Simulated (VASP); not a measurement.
# KCl (Sylvite): heat capacity and expansion from phonons, part 3 of 6

Wanted: volume, bulk modulus and heat capacity of KCl (Sylvite) against temperature. The start is a cell from a database of measured crystal structures.

VASP 6.6.1; PBEsol; plane waves and PAW (K_sv, Cl).

So far. Step 3 (Second relaxation): Little changed from the start: no atom moved by 0.005 Å and no cell edge by 0.1 %. Step 4 (Static energy at fixed volume, volume scale 1): Little changed from the start: no atom moved by 0.005 Å and no cell edge by 0.1 %.

### Step 5. Force constants in the supercell, volume scale 1 (continued)

Parts of OUTCAR (step 5):

```text
   k-points           NKPTS =      3   k-points in BZ     NKDIM =      3   number of bands    NBANDS=    264

   ENCUT  =  400.0 eV  29.40 Ry    5.42 a.u.  21.62 21.62 21.62*2*pi/ulx,y,z

   NELECT =     432.0000    total number of electrons

 E-fermi :  -1.5844

 k-point     1 :       0.0000    0.0000    0.0000
  band No.  band energies     occupation
    ...
    212      -2.0112      2.00000
    213      -2.0112      2.00000
    214      -1.8228      2.00000
    215      -1.8228      2.00000
    216      -1.8228      2.00000
    217       3.2646      0.00000
    218       4.8945      0.00000
    219       4.8950      0.00000
    220       4.8950      0.00000
    221       4.8950      0.00000
    ...

 POSITION                                       TOTAL-FORCE (eV/Angst)
 -----------------------------------------------------------------------------------
      0.00000      0.00000      0.00000         0.000138      0.000701      0.000701
      3.12497      3.12497      0.00000        -0.002295      0.000000      0.000014
      6.24993      6.24993      0.00000         0.000144      0.000701     -0.000701
      3.12497      0.00000      3.12497        -0.002295      0.000014     -0.000000
      6.24993      3.12497      3.12497        -0.007787      0.000000     -0.000000
      9.37490      6.24993      3.12497         0.000530      0.000861     -0.000000
      6.24993      0.00000      6.24993         0.000144     -0.000701      0.000701
      9.37490      3.12497      6.24993         0.000530      0.000000      0.000861
     12.49986      6.24993      6.24993        -0.000032     -0.000001     -0.000001
      0.00000      3.12497      3.12497        -0.008599      0.000000     -0.000000
      3.12497      6.24993      3.12497        -0.002295     -0.000014     -0.000000
      6.24993      9.37490      3.12497         0.000534      0.000863     -0.000000
      3.12497      3.12497      6.24993        -0.002295      0.000000     -0.000014
      6.24993      6.24993      6.24993         0.000144      0.000701      0.000701
      9.37490      9.37490      6.24993         0.000138      0.000701     -0.000701
      6.24993      3.12497      9.37490         0.000534      0.000000      0.000863
      9.37490      6.24993      9.37490         0.000138     -0.000701      0.000701
     12.49986      9.37490      9.37490        -0.000032      0.000001      0.000001
      0.00000      6.24993      6.24993         0.000138     -0.000701     -0.000701
      3.12497      9.37490      6.24993        -0.000032      0.000001     -0.000001
      6.24993     12.49986      6.24993         0.000534     -0.000000     -0.000863
      3.12497      6.24993      9.37490        -0.000032     -0.000001      0.000001
      6.24993      9.37490      9.37490         0.000144     -0.000701     -0.000701
      9.37490     12.49986      9.37490         0.000530      0.000000     -0.000861
[...]
-----------------------------------------------------------------------------------
    total drift:                                0.000737      0.000000     -0.000004

  FREE ENERGIE OF THE ION-ELECTRON SYSTEM (eV)
  ---------------------------------------------------
  free  energy   TOTEN  =      -189.6498578403 eV

  energy  without entropy=     -189.6498578403  energy(sigma->0) =     -189.64985784

 Eigenvectors and eigenvalues of the dynamical matrix
 ----------------------------------------------------

   1 f  =    5.391261 THz    33.874290 2PiTHz  179.833101 cm-1    22.296453 meV
             X         Y         Z           dx          dy          dz
      0.000000  0.000000  0.000000     0.061346   -0.094861    0.023695
      3.124965  3.124965  0.000000     0.004052   -0.152155   -0.073701
      6.249930  6.249930  0.000000     0.168913    0.012706    0.009595
      3.124965  0.000000  3.124965    -0.043069   -0.145137   -0.080719
      6.249930  3.124965  3.124965     0.101061   -0.001007    0.023308
      9.374896  6.249930  3.124965     0.095110   -0.006958   -0.064208
      6.249930  0.000000  6.249930     0.038199    0.021753    0.000548
      9.374896  3.124965  6.249930     0.011516   -0.004930   -0.066236
     12.499861  6.249930  6.249930    -0.025046   -0.041492   -0.184364
      0.000000  3.124965  3.124965    -0.039425   -0.148781   -0.030225
      3.124965  6.249930  3.124965     0.104705   -0.004652    0.073803
      6.249930  9.374896  3.124965     0.098754   -0.010602   -0.013714
      3.124965  3.124965  6.249930     0.057585    0.002367    0.066785
      6.249930  6.249930  6.249930     0.030902   -0.024316   -0.000000
      9.374896  9.374896  6.249930    -0.005660   -0.060878   -0.118128
      6.249930  3.124965  9.374896    -0.031960   -0.001556   -0.022760
      9.374896  6.249930  9.374896    -0.089254   -0.058850   -0.120156
     12.499861  9.374896  9.374896     0.075608    0.106012   -0.036860
      0.000000  6.249930  6.249930    -0.005856    0.065808    0.184364
      3.124965  9.374896  6.249930    -0.032539    0.039125    0.117580
      6.249930 12.499861  6.249930    -0.069101    0.002563   -0.000548
      3.124965  6.249930  9.374896    -0.079659    0.046144    0.110561
      6.249930  9.374896  9.374896    -0.136953   -0.011150    0.013165
      9.374896 12.499861  9.374896     0.027908    0.153711    0.096461
[...]
12.499861 12.499861 15.624826     0.054611    0.002244    0.063335
     15.624826 15.624826 15.624826     0.029306   -0.023060   -0.000000

   2 f  =    5.391261 THz    33.874290 2PiTHz  179.833101 cm-1    22.296453 meV
             X         Y         Z           dx          dy          dz
      0.000000  0.000000  0.000000     0.078950    0.031006   -0.104486
      3.124965  3.124965  0.000000    -0.004248   -0.052192    0.082840
      6.249930  6.249930  0.000000    -0.002786   -0.050730    0.112523
      3.124965  0.000000  3.124965     0.120306    0.093778   -0.063131
      6.249930  3.124965  3.124965     0.000616   -0.025911    0.087704
      9.374896  6.249930  3.124965    -0.081131   -0.107658    0.034179
      6.249930  0.000000  6.249930     0.075898    0.169331   -0.107538
      9.374896  3.124965  6.249930    -0.127000   -0.033567   -0.039912
     12.499861  6.249930  6.249930    -0.089047    0.004386    0.026262
      0.000000  3.124965  3.124965     0.151082    0.063002   -0.072491
      3.124965  6.249930  3.124965     0.031393   -0.056688    0.078345
      6.249930  9.374896  3.124965    -0.050354   -0.138435    0.024819
      3.124965  3.124965  6.249930     0.155947    0.089283   -0.067626
      6.249930  6.249930  6.249930    -0.046952   -0.113616    0.000000
      9.374896  9.374896  6.249930    -0.008999   -0.075663    0.066174
      6.249930  3.124965  9.374896     0.028330    0.081627   -0.195242
      9.374896  6.249930  9.374896    -0.054869   -0.001572   -0.007917
     12.499861  9.374896  9.374896    -0.053406   -0.000110    0.021766
      0.000000  6.249930  6.249930     0.135999    0.109230   -0.026262
      3.124965  9.374896  6.249930    -0.066899   -0.093668    0.041364
      6.249930 12.499861  6.249930    -0.028946   -0.055715    0.107538
      3.124965  6.249930  9.374896     0.057655    0.052302   -0.104606
      6.249930  9.374896  9.374896    -0.025544   -0.030897    0.082719
      9.374896 12.499861  9.374896    -0.024082   -0.029434    0.112402
[...]
12.499861 12.499861 15.624826     0.147893    0.084672   -0.064134
     15.624826 15.624826 15.624826    -0.044527   -0.107748    0.000000

   3 f  =    5.391261 THz    33.874290 2PiTHz  179.833101 cm-1    22.296453 meV
             X         Y         Z           dx          dy          dz
    [... 9114 further lines ...]
      9.374896  9.374896 15.624826     0.129437   -0.029738    0.000022
     12.499861 12.499861 15.624826     0.129437   -0.029738    0.000022
     15.624826 15.624826 15.624826     0.129437   -0.029738    0.000022

 ELASTIC MODULI CONTR FROM IONIC RELAXATION (kBar)
 Direction    XX          YY          ZZ          XY          YZ          ZX
 --------------------------------------------------------------------------------
 XX           0.0000      0.0000      0.0000      0.0000      0.0000      0.0000
 YY           0.0000      0.0000      0.0000      0.0000      0.0000      0.0000
 ZZ           0.0000      0.0000      0.0000      0.0000      0.0000      0.0000
 XY           0.0000      0.0000      0.0000      0.0000      0.0000      0.0000
 YZ           0.0000      0.0000      0.0000      0.0000      0.0000      0.0000
 ZX           0.0000      0.0000      0.0000      0.0000      0.0000      0.0000
 --------------------------------------------------------------------------------

[... 1 part as in an earlier step ...]

[... 11 further parts left out ...]
```

The last energy, forces, stress and levels in OUTCAR belong to the last displaced cell, not to the cell of POSCAR.

This step gave:

```
electrons            : 432
bands                : 264
irreducible k points : 3
lowest frequency     : 7.221 cm⁻¹
highest frequency    : 179.4 cm⁻¹
zero point energy    : 21.00 meV/atom
free energy 300      : -51.26 meV/atom
```

Table of vibrational free energy by temperature:

```tsv
temperature (K)	vibrational free energy (meV/atom)
0	21.0
40	20.5
80	17.1
120	10.0
160	0.0312
200	-12.4
240	-26.7
280	-42.7
320	-60.1
360	-78.9
400	-98.7
440	-120
480	-141
520	-164
560	-187
600	-212
640	-236
680	-262
720	-288
760	-315
800	-342
840	-370
```

### Step 6. Static energy at fixed volume, volume scale 1.02

System of this step: KCl (Sylvite). Symmetry: Fm-3m, No. 225, cubic system. The conventional cell has a = 6.291 Å, b = 6.291 Å, c = 6.291 Å, α = 90.00°, β = 90.00°, γ = 90.00°. Nearest to K lie 6 Cl at 3.15 Å. Nearest to Cl lie 6 K at 3.15 Å. Farther neighbours and most contacts between anions are not listed.

INCAR

```
SYSTEM = KCl
PREC = Accurate
ENCUT = 400
EDIFF = 1E-08
NELM = 100
ISMEAR = 0
SIGMA = 0.05
LREAL = .FALSE.
ALGO = Normal
GGA = PS
NBANDS = 14
LORBIT = 11
LWAVE = .FALSE.
LCHARG = .FALSE.
KPAR = 12
IBRION = 2
NSW = 30
ISIF = 4
EDIFFG = -0.002
```

POSCAR

```
KCl
1.0
    0.0000000000      3.1456609112      3.1456609112
    3.1456609112      0.0000000000      3.1456609112
    3.1456609112      3.1456609112      0.0000000000
K Cl
1 1
Direct
    0.0000000000      0.0000000000      0.0000000000
    0.5000000000      0.5000000000      0.5000000000
```

KPOINTS

```
Automatic mesh
0
Gamma
9 9 9
0 0 0
```

PAW data sets: K_sv and Cl (PBE family, release 64).

Launch:

```sh
$ mpirun -np 12 vasp_std
```

Output:

```text
[... set-up lines as in an earlier step ...]
 entering main loop
       N       E                     dE             d eps       ncg     rms          rms(c)
DAV:   1     0.882417934894E+02    0.88242E+02   -0.63009E+03   980   0.839E+02
DAV:   2    -0.184776270968E+01   -0.90090E+02   -0.83381E+02  1266   0.226E+02
DAV:   3    -0.709762451884E+01   -0.52499E+01   -0.52264E+01  1332   0.486E+01
DAV:   4    -0.727078092244E+01   -0.17316E+00   -0.17310E+00  1482   0.837E+00
[...]
DAV:  14    -0.702285101564E+01   -0.48577E-07   -0.47244E-08  1164   0.154E-03    0.939E-04
DAV:  15    -0.702285106114E+01   -0.45502E-07   -0.17584E-08  1250   0.759E-04    0.781E-05
DAV:  16    -0.702285106606E+01   -0.49263E-08   -0.84041E-10   628   0.207E-04
   1 F= -.70228511E+01 E0= -.70228511E+01  d E =-.702285E+01
[...]
reached required accuracy - stopping structural energy minimisation
```

Run time: 4.2 s. Hardware: 12 MPI ranks of Intel Xeon 6975P-C (Granite Rapids), shared host; peak memory 2.1 GiB.

From OUTCAR (step 6):

```text
  Total       -0.1349179     -0.1349179     -0.1349179      0.0000000     -0.0000000      0.0000000
  in kB       -3.4722780     -3.4722780     -3.4722780      0.0000000     -0.0000000      0.0000000
  external PRESSURE =      -3.4722780 kB  Pullay stress =       0.0000000 kB

 POSITION                                       TOTAL-FORCE (eV/Angst)
 -----------------------------------------------------------------------------------
      0.00000      0.00000      0.00000        -0.000000      0.000000      0.000000
      3.14566      3.14566      3.14566         0.000000     -0.000000      0.000000
 -----------------------------------------------------------------------------------
    total drift:                                0.000000      0.000000      0.000000

  FREE ENERGIE OF THE ION-ELECTRON SYSTEM (eV)
  ---------------------------------------------------
  free  energy   TOTEN  =        -7.0228510661 eV

  energy  without entropy=       -7.0228510661  energy(sigma->0) =       -7.02285107

[... 2 parts as in an earlier step ...]

[... 2 further parts left out ...]
[key lines of the parts left out:]
E-fermi :  -1.6805
```

Little changed from the start: no atom moved by 0.005 Å and no cell edge by 0.1 %.

### Step 7. Force constants in the supercell, volume scale 1.02

System of this step: KCl (Sylvite). The cell holds 54 atoms: 27 K and 27 Cl. Its edges and angles: a = 13.346 Å, b = 13.346 Å, c = 13.346 Å, α = 60.0°, β = 60.0°, γ = 60.0°. It derives from KCl (Sylvite), repeated 3×3×3.

INCAR

```
SYSTEM = KCl
PREC = Accurate
ENCUT = 400
EDIFF = 1E-07
NELM = 100
ISMEAR = 0
SIGMA = 0.05
LREAL = .FALSE.
ALGO = Normal
GGA = PS
NBANDS = 264
LWAVE = .FALSE.
LCHARG = .FALSE.
KPAR = 4
IBRION = 6
NSW = 1
NFREE = 2
POTIM = 0.015
ISIF = 0
ADDGRID = .TRUE.
```

POSCAR

```
KCl
1.0
    0.0000000000      9.4369827336      9.4369827336
    9.4369827336      0.0000000000      9.4369827336
    9.4369827336      9.4369827336      0.0000000000
K Cl
27 27
Direct
    0.0000000000      0.0000000000      0.0000000000
    0.0000000000      0.0000000000      0.3333333333
    0.0000000000      0.0000000000      0.6666666667
    0.0000000000      0.3333333333      0.0000000000
    0.0000000000      0.3333333333      0.3333333333
    0.0000000000      0.3333333333      0.6666666667
    0.0000000000      0.6666666667      0.0000000000
    0.0000000000      0.6666666667      0.3333333333
    0.0000000000      0.6666666667      0.6666666667
    0.3333333333      0.0000000000      0.0000000000
    0.3333333333      0.0000000000      0.3333333333
    0.3333333333      0.0000000000      0.6666666667
    0.3333333333      0.3333333333      0.0000000000
    0.3333333333      0.3333333333      0.3333333333
    0.3333333333      0.3333333333      0.6666666667
    0.3333333333      0.6666666667      0.0000000000
    0.3333333333      0.6666666667      0.3333333333
    0.3333333333      0.6666666667      0.6666666667
    0.6666666667      0.0000000000      0.0000000000
    0.6666666667      0.0000000000      0.3333333333
    0.6666666667      0.0000000000      0.6666666667
    0.6666666667      0.3333333333      0.0000000000
    0.6666666667      0.3333333333      0.3333333333
    0.6666666667      0.3333333333      0.6666666667
    0.6666666667      0.6666666667      0.0000000000
    0.6666666667      0.6666666667      0.3333333333
    0.6666666667      0.6666666667      0.6666666667
    0.1666666667      0.1666666667      0.1666666667
    0.1666666667      0.1666666667      0.5000000000
    0.1666666667      0.1666666667      0.8333333333
    0.1666666667      0.5000000000      0.1666666667
    0.1666666667      0.5000000000      0.5000000000
    0.1666666667      0.5000000000      0.8333333333
    0.1666666667      0.8333333333      0.1666666667
    0.1666666667      0.8333333333      0.5000000000
    0.1666666667      0.8333333333      0.8333333333
    0.5000000000      0.1666666667      0.1666666667
    0.5000000000      0.1666666667      0.5000000000
    0.5000000000      0.1666666667      0.8333333333
    0.5000000000      0.5000000000      0.1666666667
    0.5000000000      0.5000000000      0.5000000000
    0.5000000000      0.5000000000      0.8333333333
    0.5000000000      0.8333333333      0.1666666667
    0.5000000000      0.8333333333      0.5000000000
    0.5000000000      0.8333333333      0.8333333333
    0.8333333333      0.1666666667      0.1666666667
    0.8333333333      0.1666666667      0.5000000000
    0.8333333333      0.1666666667      0.8333333333
    0.8333333333      0.5000000000      0.1666666667
    0.8333333333      0.5000000000      0.5000000000
    0.8333333333      0.5000000000      0.8333333333
    0.8333333333      0.8333333333      0.1666666667
    0.8333333333      0.8333333333      0.5000000000
    0.8333333333      0.8333333333      0.8333333333
```

KPOINTS

```
Automatic mesh
0
Gamma
2 2 2
0 0 0
```

Launch:

```sh
$ mpirun -np 12 vasp_std
```

Output:

```text
[banner, memory and clock lines left out]
running   12 mpi-ranks, on    1 nodes
[...]
[... a notice as in an earlier step ...]

 [... a notice as in an earlier step ...]

 [... a notice as in an earlier step ...]

 LDA part: xc-table for (Slater+PW92), standard interpolation
 POSCAR, INCAR and KPOINTS ok, starting setup
[...]
entering main loop
       N       E                     dE             d eps       ncg     rms          rms(c)
DAV:   1     0.326701165237E+04    0.32670E+04   -0.17064E+05  1584   0.119E+03
DAV:   2     0.130246809227E+03   -0.31368E+04   -0.30484E+04  1971   0.348E+02
DAV:   3    -0.183856037841E+03   -0.31410E+03   -0.31296E+03  2025   0.985E+01
DAV:   4    -0.195359049885E+03   -0.11503E+02   -0.11477E+02  2250   0.208E+01
[...]
DAV:  13    -0.189621063633E+03    0.24680E-05   -0.26088E-05  2340   0.728E-03    0.968E-03
DAV:  14    -0.189621061084E+03    0.25484E-05   -0.45654E-06  2286   0.483E-03    0.106E-03
DAV:  15    -0.189621061102E+03   -0.17895E-07   -0.44314E-07  1557   0.110E-03
   1 F= -.18962106E+03 E0= -.18962106E+03  d E =-.110955E-17
[... from here on, the cycles between the ionic steps are left out ...]
   2 F= -.18962086E+03 E0= -.18962086E+03  d E =-.953109E-18
   3 F= -.18962086E+03 E0= -.18962086E+03  d E =-.960668E-18
   4 F= -.18962086E+03 E0= -.18962086E+03  d E =-.101014E-17
   5 F= -.18962086E+03 E0= -.18962086E+03  d E =-.958706E-18
 Finite differences progress:
  Degree of freedom:   2/  2
  Displacement:        2/  2
  Total:               4/  4
```

It took 21 min on 12 MPI ranks; peak memory 19 GiB.

From OUTCAR (step 7):

```text
 POSITION                                       TOTAL-FORCE (eV/Angst)
 -----------------------------------------------------------------------------------
      0.00000      0.00000      0.00000         0.000155      0.000592      0.000592
      3.14566      3.14566      0.00000        -0.002171      0.000000      0.000014
      6.29132      6.29132      0.00000         0.000160      0.000590     -0.000590
      3.14566      0.00000      3.14566        -0.002171      0.000014     -0.000000
      6.29132      3.14566      3.14566        -0.006832      0.000000     -0.000000
      9.43698      6.29132      3.14566         0.000451      0.000669     -0.000000
      6.29132      0.00000      6.29132         0.000160     -0.000590      0.000590
      9.43698      3.14566      6.29132         0.000451      0.000000      0.000669
     12.58264      6.29132      6.29132        -0.000020     -0.000002     -0.000002
      0.00000      3.14566      3.14566        -0.007574      0.000000     -0.000000
      3.14566      6.29132      3.14566        -0.002171     -0.000014     -0.000000
      6.29132      9.43698      3.14566         0.000456      0.000671     -0.000000
      3.14566      3.14566      6.29132        -0.002171     -0.000000     -0.000014
      6.29132      6.29132      6.29132         0.000160      0.000590      0.000590
[...]
-----------------------------------------------------------------------------------
    total drift:                               -0.000226      0.000000     -0.000004

  FREE ENERGIE OF THE ION-ELECTRON SYSTEM (eV)
  ---------------------------------------------------
  free  energy   TOTEN  =      -189.6208646311 eV

  energy  without entropy=     -189.6208646311  energy(sigma->0) =     -189.62086463

[... 1 part as in an earlier step ...]

[... 2 further parts left out ...]
[key lines of the parts left out:]
E-fermi :  -1.5980
```

(Part 3 of 6 ends here.)

[Lines on the potential files, build, host, timing and source positions are cut from VASP's logs without a mark.]

[Logs are printed without paths, hosts, clocks, repeated set-up lines and the standing remarks that a program may print on its own settings, such as how far it seeks lower states.]

[Hosts, paths, dates, database ids (printed as entryN), source tags and the programs' standing remarks are cut or masked in the printed files.]

[In band tables of VASP the shares of atoms and orbitals are scaled to a sum of 1 inside the atoms' spheres.]
